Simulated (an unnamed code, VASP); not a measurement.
# K2MnS2 in two plane-wave programs

Wanted: the spread between two codes on one cell, functional and k mesh.

Method: plane waves, with VASP 6.6.1 beside it; single point at LDA, single point at PBE and single point at r2SCAN, in the unnamed code.

## Step 1: Starting point

Symmetry: Ibam, No. 72, orthorhombic system. Conventional cell: a = 6.932 Å, b = 12.636 Å, c = 6.179 Å, α = 90.00°, β = 90.00°, γ = 90.00°. Mn has 4 S at 2.44 Å nearest. Nearest to K lie 6 S at 3.15 to 3.79 Å and 2 Mn at 3.40 Å and 2 K at 3.76 Å. Nearest to S lie 2 Mn at 2.44 Å and 6 K at 3.15 to 3.79 Å. Farther neighbours and most contacts between anions are not listed.

Coordinates:

```xyz
10
Lattice="-3.4660 6.3180 3.0895 3.4660 -6.3180 3.0895 3.4660 6.3180 -3.0895" Properties=species:S:1:pos:R:3 pbc="T T T"
Mn    0.0000    0.0000    4.6342
Mn    0.0000    0.0000    1.5448
K     1.0745    8.1856    0.0000
K     2.3915   -1.8676    3.0895
K     1.0745    4.4504    3.0895
K     2.3915    1.8676    0.0000
S     2.1122    5.0102    0.0000
S     1.3538    1.3078    3.0895
S     5.5782    1.3078    0.0000
S    -2.1122    5.0102    3.0895
```

## Step 2: VASP: single point, LDA

With cell and atoms fixed, the geometry can't cause a difference; cores, projectors, grids and the points listed under the comparison can.

Lines of VASP's logs that name or quote its potential files are left out.

INCAR

```
SYSTEM = K2MnS2
PREC = Accurate
ENCUT = 400
EDIFF = 1E-06
NELM = 150
ISMEAR = 1
SIGMA = 0.15
LREAL = .FALSE.
ALGO = Normal
GGA = CA
NBANDS = 58
ISPIN = 2
MAGMOM = 4 -4 0 0 0 0 0 0 0 0
LMAXMIX = 4
LORBIT = 11
LWAVE = .FALSE.
LCHARG = .FALSE.
KPAR = 8
```

POSCAR

```
K2MnS2
1.0
   -3.4660000000      6.3180000000      3.0895000000
    3.4660000000     -6.3180000000      3.0895000000
    3.4660000000      6.3180000000     -3.0895000000
Mn K S
2 4 4
Direct
    0.7500000000      0.7500000000      0.0000000000
    0.2500000000      0.2500000000      0.0000000000
    0.6478000000      0.1550000000      0.8028000000
    0.3522000000      0.8450000000      0.1972000000
    0.8522000000      0.6550000000      0.5072000000
    0.1478000000      0.3450000000      0.4928000000
    0.3965000000      0.3047000000      0.7012000000
    0.6035000000      0.6953000000      0.2988000000
    0.1035000000      0.8047000000      0.9082000000
    0.8965000000      0.1953000000      0.0918000000
```

KPOINTS

```
Automatic mesh
0
Gamma
6 6 6
0 0 0
```

Potentials, in the order of the species: Mn_pv, K_sv and S (LDA family, release 64).

Command:

```console
> mpirun -np 8 vasp_std
```

Numbers of over 12 decimals in the logs are rounded to 6 here.

The log of the run:

```text
[banner, memory and clock lines left out]
running    8 mpi-ranks, on    1 nodes
 distrk:  each k-point on    1 cores,    8 groups
 distr:  one band on    1 cores,    1 groups

 POSCAR found type information on POSCAR MnK S
 POSCAR found :  3 types and      10 ions
|                                                                             |
|           W    W    AA    RRRRR   N    N  II  N    N   GGGG   !!!           |
|           W    W   A  A   R    R  NN   N  II  NN   N  G    G  !!!           |
|           W    W  A    A  R    R  N N  N  II  N N  N  G       !!!           |
|           W WW W  AAAAAA  RRRRR   N  N N  II  N  N N  G  GGG   !            |
|           WW  WW  A    A  R   R   N   NN  II  N   NN  G    G                |
|           W    W  A    A  R    R  N    N  II  N    N   GGGG   !!!           |
|                                                                             |
|     For optimal performance we recommend to set                             |
|       NCORE = 2 up to number-of-cores-per-socket                            |
|     NCORE specifies how many cores store one orbital (NPAR=cpu/NCORE).      |
|     This setting can greatly improve the performance of VASP for DFT.       |
|     The default, NCORE=1 might be grossly inefficient on modern             |
|     multi-core architectures or massively parallel machines. Do your        |
|     Unfortunately you need to use the default for GW and RPA                |
|     calculations (for HF NCORE is supported but not extensively tested      |
|     yet).                                                                   |
|                                                                             |

 LDA part: xc-table for (Slater(with rela. corr.)+CA(PZ))
 , standard interpolation
 POSCAR, INCAR and KPOINTS ok, starting setup
 FFT: planning ... GRIDC
 FFT: planning ... GRID_SOFT
 FFT: planning ... GRID
 WAVECAR not read
 entering main loop
       N       E                     dE             d eps       ncg     rms          rms(c)
DAV:   1     0.677935147354E+03    0.67794E+03   -0.37093E+04 11920   0.115E+03
DAV:   2     0.126545953024E+02   -0.66528E+03   -0.63684E+03 11522   0.368E+02
DAV:   3    -0.547878450739E+02   -0.67442E+02   -0.66865E+02 16504   0.108E+02
DAV:   4    -0.570840587630E+02   -0.22962E+01   -0.22837E+01 13944   0.185E+01
DAV:   5    -0.572573871173E+02   -0.17333E+00   -0.17322E+00 19104   0.418E+00    0.174E+01
DAV:   6    -0.546427048788E+02    0.26147E+01   -0.38457E+01 13530   0.343E+01    0.216E+01
DAV:   7    -0.526360886387E+02    0.20066E+01   -0.12587E+01 13346   0.268E+01    0.110E+01
DAV:   8    -0.527812148215E+02   -0.14513E+00   -0.19630E+00 13232   0.431E+00    0.596E+00
DAV:   9    -0.526520694245E+02    0.12915E+00   -0.74784E-01 14178   0.524E+00    0.210E+00
DAV:  10    -0.526659842345E+02   -0.13915E-01   -0.15920E-01 12496   0.238E+00    0.711E-01
DAV:  11    -0.526656092894E+02    0.37495E-03   -0.38345E-02 14656   0.761E-01    0.404E-01
DAV:  12    -0.526662585873E+02   -0.64930E-03   -0.46530E-03 12648   0.406E-01    0.250E-01
DAV:  13    -0.526664529284E+02   -0.19434E-03   -0.55252E-04 15724   0.758E-02    0.135E-01
DAV:  14    -0.526665431377E+02   -0.90209E-04   -0.13143E-04 14376   0.606E-02    0.339E-02
DAV:  15    -0.526665527968E+02   -0.96591E-05   -0.45722E-05 14534   0.230E-02    0.175E-02
DAV:  16    -0.526665550945E+02   -0.22977E-05   -0.29296E-06 10424   0.963E-03    0.603E-03
DAV:  17    -0.526665558263E+02   -0.73183E-06   -0.76978E-07  7894   0.510E-03
   1 F= -.52666556E+02 E0= -.52672709E+02  d E =0.184593E-01  mag=     0.0000
```

From OUTCAR (step 2):

```text
ion  position               nearest neighbor table
   1  0.750  0.750  0.000-   9 2.44   8 2.44   7 2.44  10 2.44   2 3.09   2 3.09   3 3.40   4 3.40
                             6 3.40   5 3.40
   2  0.250  0.250  0.000-  10 2.44   8 2.44   7 2.44   9 2.44   1 3.09   1 3.09   3 3.40   4 3.40
                             5 3.40   6 3.40
   3  0.648  0.155  0.803-  10 3.15   8 3.24   1 3.40   2 3.40   6 3.76   6 3.76
   4  0.352  0.845  0.197-   9 3.15   7 3.24   1 3.40   2 3.40   5 3.76   5 3.76
   5  0.852  0.655  0.507-   8 3.15  10 3.24   2 3.40   1 3.40   4 3.76   4 3.76
   6  0.148  0.345  0.493-   7 3.15   9 3.24   1 3.40   2 3.40   3 3.76   3 3.76
   7  0.397  0.305  0.701-   1 2.44   2 2.44   6 3.15   4 3.24
   8  0.603  0.695  0.299-   1 2.44   2 2.44   5 3.15   3 3.24
   9  0.103  0.805  0.908-   1 2.44   2 2.44   4 3.15   6 3.24
  10  0.897  0.195  0.092-   2 2.44   1 2.44   3 3.15   5 3.24

  LATTYP: Found a body centered orthorhombic cell.
 ALAT       =     6.1790000000
 B/A-ratio  =     1.1218643793
 C/A-ratio  =     2.0449910989

 Subroutine GETGRP returns: Found  8 space group operations
 (whereof  4 operations were pure point group operations)

The static configuration has the point symmetry C_2h.
 The point group associated with its full space group is D_2h.

 Found     46 irreducible k-points:

   k-points           NKPTS =     46   k-points in BZ     NKDIM =     46   number of bands    NBANDS=     58

   dimension x,y,z NGX =    54 NGY =   54 NGZ =   54
   dimension x,y,z NGXF=   108 NGYF=  108 NGZF=  108

   ENCUT  =  400.0 eV  29.40 Ry    5.42 a.u.  12.79 12.79 12.79*2*pi/ulx,y,z

   NELECT =      86.0000    total number of electrons

 k-points in reciprocal lattice and weights: Automatic mesh
   0.00000000  0.00000000  0.00000000       0.005
   0.16666667  0.00000000 -0.00000000       0.019
   0.33333333 -0.00000000  0.00000000       0.019
   0.50000000  0.00000000 -0.00000000       0.009
   0.00000000  0.16666667  0.00000000       0.019
   0.16666667  0.16666667  0.00000000       0.037
   0.33333333  0.16666667  0.00000000       0.037
   0.50000000  0.16666667  0.00000000       0.037
  -0.33333333  0.16666667  0.00000000       0.037
[...]
-0.33333333 -0.33333333  0.33333333       0.009
   0.50000000  0.50000000  0.50000000       0.005

 average (electrostatic) potential at core
       1 -72.9407       2 -72.9407       3 -35.0242       4 -35.0242       5 -35.0242
       6 -35.0242       7 -89.3349       8 -89.3349       9 -89.3349      10 -89.3349

 E-fermi :   1.6044

 spin component 1
 k-point     1 :       0.0000    0.0000    0.0000
  band No.  band energies     occupation
    ...
     39       0.3992      1.00000
     40       0.5979      1.00000
     41       1.0526      1.00000
     42       1.4014      1.03333
     43       1.4773      1.00126
     44       3.3293     -0.00000
     45       3.4249     -0.00000
     46       3.5686     -0.00000
     47       3.7004     -0.00000
     48       3.7640     -0.00000
    ...

 k-point     2 :       0.1667    0.0000   -0.0000
  band No.  band energies     occupation
    ...
     39       0.4586      1.00000
     40       0.7378      1.00000
     41       0.9772      1.00000
     42       1.4016      1.03337
     43       1.4989      0.96102
     44       3.4151     -0.00000
     45       3.5018     -0.00000
     46       3.5420     -0.00000
     47       3.6852     -0.00000
     48       3.7911     -0.00000
    ...

 k-point     3 :       0.3333   -0.0000    0.0000
  band No.  band energies     occupation
    ...
     39       0.5714      1.00000
     40       0.8421      1.00000
     41       0.9104      1.00000
     42       1.4264      1.03522
     43       1.5366      0.84254
     44       3.4530     -0.00000
     45       3.5117     -0.00000
     46       3.6083     -0.00000
     47       3.6579     -0.00000
     48       3.7780     -0.00000
    ...

 k-point     4 :       0.5000    0.0000   -0.0000
  band No.  band energies     occupation
    ...
     39       0.6219      1.00000
     40       0.8326      1.00000
     41       0.9372      1.00000
     42       1.4532      1.02593
     43       1.5457      0.80486
     44       3.4428     -0.00000
     45       3.5443     -0.00000
     46       3.6257     -0.00000
     47       3.6261     -0.00000
     48       3.7694     -0.00000
    ...

 k-point     5 :       0.0000    0.1667    0.0000
  band No.  band energies     occupation
    ...
     39       0.4561      1.00000
     40       0.7651      1.00000
     41       0.9744      1.00000
     42       1.3697      1.02469
     43       1.4942      0.97141
     44       3.4530     -0.00000
     45       3.4924     -0.00000
     46       3.5520     -0.00000
     47       3.7182     -0.00000
     48       3.7547     -0.00000
    ...

 k-point     6 :       0.1667    0.1667    0.0000
  band No.  band energies     occupation
    ...
     39       0.5805      1.00000
     40       0.8616      1.00000
     41       0.9187      1.00000
     42       1.4148      1.03523
     43       1.5363      0.84380
     44       3.4947     -0.00000
     45       3.5203     -0.00000
     46       3.5877     -0.00000
     47       3.7022     -0.00000
     48       3.7321     -0.00000
    ...

  Total       -6.8585573     -6.8919354    -10.0883217      0.0000000      0.0000000      0.0000000
  in kB      -40.6056983    -40.8033115    -59.7273344      0.0000000      0.0000000      0.0000000
  external PRESSURE =     -47.0454481 kB  Pullay stress =       0.0000000 kB

  energy-cutoff  :      400.00
  volume of cell :      270.62
      direct lattice vectors                 reciprocal lattice vectors
    -3.466000000  6.318000000  3.089500000     0.000000000  0.079138968  0.161838485
     3.466000000 -6.318000000  3.089500000     0.144258511  0.000000000  0.161838485
     3.466000000  6.318000000 -3.089500000     0.144258511  0.079138968  0.000000000

 POSITION                                       TOTAL-FORCE (eV/Angst)
 -----------------------------------------------------------------------------------
      0.00000      0.00000      4.63425        -0.000000     -0.000000      0.000000
      0.00000      0.00000      1.54475        -0.000000     -0.000000      0.000000
      1.07446      8.18560      0.00000         0.086349     -0.076967      0.000000
      2.39154     -1.86760      3.08950        -0.086349      0.076967     -0.000000
      1.07446      4.45040      3.08950         0.086349      0.076967      0.000000
      2.39154      1.86760     -0.00000        -0.086349     -0.076967     -0.000000
      2.11218      5.01017     -0.00000         0.587945      0.624528      0.000000
      1.35382      1.30783      3.08950        -0.587945     -0.624528     -0.000000
      5.57818      1.30783     -0.00000         0.587945     -0.624528      0.000000
     -2.11218      5.01017      3.08950        -0.587945      0.624528     -0.000000
 -----------------------------------------------------------------------------------
    total drift:                                0.000000     -0.000000      0.000000

  FREE ENERGIE OF THE ION-ELECTRON SYSTEM (eV)
  ---------------------------------------------------
  free  energy   TOTEN  =       -52.6665558263 eV

  energy  without entropy=      -52.6850151250  energy(sigma->0) =      -52.67270893

 total charge
# of ion       s       p       d       tot
------------------------------------------
    1        0.266   6.216   4.997  11.478
    2        0.266   6.216   4.997  11.478
    3        1.960   5.557   0.034   7.550
    4        1.960   5.557   0.034   7.550
    5        1.960   5.557   0.034   7.550
    6        1.960   5.557   0.034   7.550
    7        1.319   2.378   0.000   3.697
    8        1.319   2.378   0.000   3.697
    9        1.319   2.378   0.000   3.697
   10        1.319   2.378   0.000   3.697
--------------------------------------------------
tot         13.647  44.172  10.127  67.946

 magnetization (x)
# of ion       s       p       d       tot
------------------------------------------
    1        0.022   0.043   3.811   3.877
    2       -0.022  -0.043  -3.811  -3.877
    3        0.000   0.000   0.000   0.000
    4        0.000   0.000   0.000   0.000
    5        0.000   0.000   0.000   0.000
    6        0.000   0.000   0.000   0.000
    7        0.000   0.000   0.000   0.000
    8        0.000   0.000   0.000   0.000
    9        0.000   0.000   0.000   0.000
   10        0.000   0.000   0.000   0.000
--------------------------------------------------
tot          0.000   0.000   0.000   0.000

[... 1 further part left out ...]
```

Methfessel-Paxton smearing is not meant for a cell with a gap.

(Part 1 of 3 ends here.)

[Lines on the potential files, build, host, timing and source positions are cut from VASP's logs without a mark.]

[Logs are printed without paths, hosts, clocks, repeated set-up lines and the standing remarks that a program may print on its own settings, such as how far it seeks lower states.]

[Hosts, paths, dates, database ids (printed as entryN), source tags and the programs' standing remarks are cut or masked in the printed files.]
